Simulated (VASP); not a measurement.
# TaSe2 in VASP: notebook, part 2 of 3

VASP 6.6.1. The steps go on from the part before.

### 3 Relaxation of cell and atoms, LDA, collinear spin, ferromagnetic start

This run uses another cell than the first one, of 71.17 Å³/atom, 0.958 times its volume.

File INCAR:

```
PREC = Accurate
ENCUT = 600
EDIFF = 1E-7
ISMEAR = 0
SIGMA = 0.03
LREAL = F
LASPH = T
NELM = 150
ALGO = Normal
ISIF = 3
LWAVE = F
LCHARG = F
ISPIN = 2
MAGMOM = 0 0 1
LORBIT = 11
LMAXMIX = 4
IBRION = 2
NSW = 90
EDIFFG = -0.005
AMIX = 0.2
BMIX = 1E-4
AMIX_MAG = 0.8
BMIX_MAG = 1E-4
LATTICE_CONSTRAINTS = .TRUE. .TRUE. .FALSE.
```

File KPOINTS:

```
regular mesh
0
Gamma
  12 12 1
```

File POSCAR:

```
TaSe2                                   
1.0
    3.3997579134     -0.0000000001      0.0000000000
   -1.6998789519      2.9442767191      0.0000000000
    0.0000000000      0.0000000000     21.3311946100
  Se              Ta            
     2     1
Direct
     0.3333333300000021    0.6666666599999971    0.4221689081239014
     0.3333333300000021    0.6666666599999971    0.5778310918760986
     0.6666666699999979    0.3333333400000029    0.5000000000000000
```

Potentials or basis: VASP PAW LDA potentials, release 64 (Se, Ta_pv).

Started as:

```
cat potpaw_LDA.64/Se/POTCAR potpaw_LDA.64/Ta_pv/POTCAR > POTCAR
mpirun -np 1 vasp_std > vasp.out
```

OUTCAR:

```text
PREC = Accurate
   ENCUT = 600
   EDIFF = 1E-7
   ISMEAR = 0
   LREAL = F
   LASPH = T
   NELM = 150
   ISIF = 3
   ISPIN = 2
   LORBIT = 11
   IBRION = 2
   NSW = 90
   EDIFFG = -0.005
   AMIX = 0.2
   AMIX_MAG = 0.8

 ion  position               nearest neighbor table
   1  0.333  0.667  0.422-   3 2.57   3 2.57   3 2.57
   2  0.333  0.667  0.578-   3 2.57   3 2.57   3 2.57
   3  0.667  0.333  0.500-   1 2.57   2 2.57   1 2.57   2 2.57   1 2.57   2 2.57

  LATTYP: Found a hexagonal cell.
 ALAT       =     3.3997579134
 C/A-ratio  =     6.2743275119

  Lattice vectors:

 A1 = (   3.3997579134,  -0.0000000001,   0.0000000000)
 A2 = (  -1.6998789519,   2.9442767191,   0.0000000000)
 A3 = (   0.0000000000,   0.0000000000,  21.3311946100)

Analysis of symmetry for initial positions (statically):
=====================================================================
 Subroutine PRICEL returns:
 Original cell was already a primitive cell.

 Routine SETGRP: Setting up the symmetry group for a
 hexagonal supercell.

 Subroutine GETGRP returns: Found 12 space group operations
 (whereof 12 operations were pure point group operations)
 out of a pool of 24 trial point group operations.

The static configuration has the point symmetry D_3h.

Analysis of symmetry for dynamics (positions and initial velocities):
=====================================================================
 Subroutine PRICEL returns:
 Original cell was already a primitive cell.

 Routine SETGRP: Setting up the symmetry group for a
 hexagonal supercell.

 Subroutine GETGRP returns: Found 12 space group operations
 (whereof 12 operations were pure point group operations)
 out of a pool of 24 trial point group operations.

The dynamic configuration has the point symmetry D_3h.

Analysis of structural, dynamic, and magnetic symmetry:
=====================================================================
 Subroutine PRICEL returns:
 Original cell was already a primitive cell.

 Routine SETGRP: Setting up the symmetry group for a
 hexagonal supercell.

 Subroutine GETGRP returns: Found 12 space group operations
 (whereof 12 operations were pure point group operations)
 out of a pool of 24 trial point group operations.

The overall configuration has the point symmetry D_3h.

 Subroutine INISYM returns: Found 12 space group operations
 (whereof 12 operations are pure point group operations),
 and found     1 'primitive' translations

----------------------------------------------------------------------------------------

                                     Primitive cell

  volume of cell :     213.5216

  direct lattice vectors                    reciprocal lattice vectors
     3.399757913 -0.000000000  0.000000000     0.294138590  0.169820994  0.000000000
    -1.699878952  2.944276719  0.000000000     0.000000000  0.339641989  0.000000000
     0.000000000  0.000000000 21.331194610     0.000000000  0.000000000  0.046879700

  length of vectors
     3.399757913  3.399757910 21.331194610     0.339641988  0.339641989  0.046879700

  position of ions in fractional coordinates (direct lattice)
     0.333333330  0.666666660  0.422168908
     0.333333330  0.666666660  0.577831092
[... 77 lines left out ...]
   IBRION =      2    ionic relax: 0-MD 1-quasi-New 2-CG
   NFREE  =      1    steps in history (QN), initial steepest desc. (CG)
   ISIF   =      3    stress and relaxation
   ISYM   =      2    0-nonsym 1-usesym 2-fastsym
   POTIM  = 0.5000    time-step for ionic-motion
   TEBEG  =    0.0;   TEEND  =   0.0 temperature during run
   PSTRESS=    0.0 pullay stress
   NELECT =      23.0000    total number of electrons
   NUPDOWN=      -1.0000    fix difference up-down
   EMIN   =  10.00;   EMAX   =-10.00  energy-range for DOS
   EFERMI =   0.00;   METHOD = LEGACY
   ISMEAR =     0;   SIGMA  =   0.03  broadening in eV -4-tet -1-fermi 0-gaus
   EFERMI_NEDOS =   21; number of points for ismear=-14 and -15
   IALGO  =     38    algorithm
   IMIX   =      4    mixing-type and parameters
     AMIX     =   0.20;   BMIX     =  0.00
     AMIX_MAG =   0.80;   BMIX_MAG =  0.00
  volume/ion in A,a.u.               =      71.17       480.30
  Fermi-wavevector in a.u.,A,eV,Ry     =   0.778939  1.471981  8.255282  0.606746
  Thomas-Fermi vector in A             =   1.881939
   LORBIT       =     11    0 simple, 1 ext, 2 COOP (PROOUT), +10 PAW based schemes
   GGA     = CA    functional components
   LHFCALC =     F    Hartree Fock is set to
   AEXX    =    0.0000 exact exchange contribution
   IVDW    =     0    specifies the selected vdW correction
   LEPSILON=     F    determine dielectric tensor
   LRPA    =     F    only Hartree local field effects (RPA)
 conjugate gradient relaxation of ions
 spin polarized calculation
 Gauss-broadening in eV      SIGMA  =   0.03
  energy-cutoff  :      600.00
  volume of cell :      213.52
 maximum number of plane-waves:      7160
 NGX is ok and might be reduce to    28
   NGX = 13   NGY = 13   NGZ = 85

 number of electron      22.9999999 magnetization      -0.0054555

 number of electron      22.9999999 magnetization       0.0002140

 Free energy of the ion-electron system (eV)
  ---------------------------------------------------
  ext. energy  EPLUGINS =         0.00000000
  ---------------------------------------------------
  free energy    TOTEN  =       -23.48702150 eV

  energy without entropy =      -23.48550896  energy(sigma->0) =      -23.48626523

 E-fermi :  -2.7255     XC(G=0):  -3.6862

 val. band max:       -2.7477174140   @ k =   0.2500   0.1667   0.0000
 cond. band min:      -2.5853523250   @ k =   0.3333   0.1667   0.0000
 fundamental gap:      0.1623650890
 Fermi energy:        -2.7254855203

 spin component 1

 k-point     1 :       0.0000    0.0000    0.0000
  band No.  band energies     occupation
      1     -36.9869      1.00000
      2     -36.8835      1.00000
      3     -36.8835      1.00000
      4     -16.8687      1.00000
      5     -15.5777      1.00000
      6      -8.2404      1.00000
[... 337 lines left out ...]
      2     -37.0414      1.00000
      3     -36.9285      1.00000
      4     -14.8928      1.00000
      5     -14.7507      1.00000
      6      -7.4343      1.00000
[... 8 lines left out ...]
     15       1.6802      0.00000
     16       2.9055      0.00000
 Fermi energy:        -2.7254855203

 spin component 2

 k-point     1 :       0.0000    0.0000    0.0000
  band No.  band energies     occupation
      1     -36.9868      1.00000
      2     -36.8834      1.00000
      3     -36.8834      1.00000
      4     -16.8687      1.00000
      5     -15.5777      1.00000
      6      -8.2404      1.00000
[... 338 lines left out ...]
      3     -36.9284      1.00000
      4     -14.8928      1.00000
      5     -14.7507      1.00000
      6      -7.4343      1.00000
[... 8 lines left out ...]
     15       1.6803      0.00000
     16       2.9056      0.00000

------------------------ aborting loop because EDIFF is reached ----------------------------------------

  FORCE on cell =-STRESS in cart. coord.  units (eV):
  Direction    XX          YY          ZZ          XY          YZ          ZX
  --------------------------------------------------------------------------------------
  -------------------------------------------------------------------------------------
  Total        0.0000643      0.0000643      0.0010688      0.0000000      0.0000000     -0.0000000
  in kB        0.0004825      0.0004825      0.0080195      0.0000000      0.0000000     -0.0000000
  external PRESSURE =       0.0029949 kB  Pullay stress =       0.0000000 kB

 VOLUME and BASIS-vectors are now :
 -----------------------------------------------------------------------------
  energy-cutoff  :      600.00
  volume of cell :      213.52
      direct lattice vectors                 reciprocal lattice vectors
     3.399757913 -0.000000000  0.000000000     0.294138590  0.169820994  0.000000000
    -1.699878952  2.944276719  0.000000000     0.000000000  0.339641989  0.000000000
     0.000000000  0.000000000 21.331194610     0.000000000  0.000000000  0.046879700

 POSITION                                       TOTAL-FORCE (eV/Angst)
 -----------------------------------------------------------------------------------
      0.00000      1.96285      9.00537        -0.000000     -0.000000     -0.001511
      0.00000      1.96285     12.32583         0.000000     -0.000000      0.001511
      1.69988      0.98143     10.66560         0.000000      0.000000      0.000000
 -----------------------------------------------------------------------------------
    total drift:                               -0.000000      0.000008      0.000000

  FREE ENERGIE OF THE ION-ELECTRON SYSTEM (eV)
  ---------------------------------------------------
  free  energy   TOTEN  =       -23.4870214977 eV

  energy  without entropy=      -23.4855089606  energy(sigma->0) =      -23.48626523

 reached required accuracy - stopping structural energy minimisation

 total charge

# of ion       s       p       d       tot
------------------------------------------
    1        1.473   2.388   0.056   3.917
    2        1.473   2.388   0.056   3.917
    3        0.295   6.193   2.362   8.849
--------------------------------------------------
tot          3.240  10.969   2.474  16.683

 magnetization (x)

# of ion       s       p       d       tot
------------------------------------------
    1       -0.000   0.000   0.000   0.000
    2       -0.000   0.000   0.000   0.000
    3        0.000   0.000   0.000   0.000
--------------------------------------------------
tot          0.000   0.000   0.000   0.000
```

It took 3.1 min on 1 thread of Intel Xeon Platinum 8259CL at 2.50GHz (Skylake/Cascade Lake), shared host; peak memory 0.38 GiB.

What came out:

```
Free energy                                           : -23.4870 eV
Band gap on the k mesh                                : none (metal or under the smearing width)
Net moment                                            : 0.00 μB per cell
Valence electrons inside the program's atomic spheres : Se 3.92; Ta 8.85
```

Final structure:
```xyz
3
Lattice="3.3998 0.0000 0.0000 -1.6999 2.9443 0.0000 0.0000 0.0000 21.3312" Properties=species:S:1:pos:R:3 pbc="T T T"
Se    0.0000    1.9629    9.0054
Se    0.0000    1.9629   12.3258
Ta    1.6999    0.9814   10.6656
```

Levels at points of the mesh, in eV from the Fermi level:
Spin up:
| k point | band 9 | band 10 | band 11 | band 12 | band 13 | band 14 |
| --- | --- | --- | --- | --- | --- | --- |
| (0.00, 0.00, 0.00) | -1.56 | -0.74 | -0.74 | 0.69 | 3.44 | 3.44 |
| (0.50, 0.00, 0.00) | -2.46 | -1.48 | -0.72 | -0.30 | 3.36 | 3.68 |
Spin down:
```
           k point  band 8  band 9  band 10  band 11  band 12  band 13  band 14  band 15
(0.00, 0.00, 0.00)   -1.87   -1.56    -0.74    -0.74     0.69     3.44     3.44     3.57
(0.50, 0.00, 0.00)   -3.58   -2.46    -1.48    -0.72    -0.30     3.36     3.68     4.26
```

Caveat: the relaxation stopped at its first step, so nothing moved.

[end of part 2 of 3]
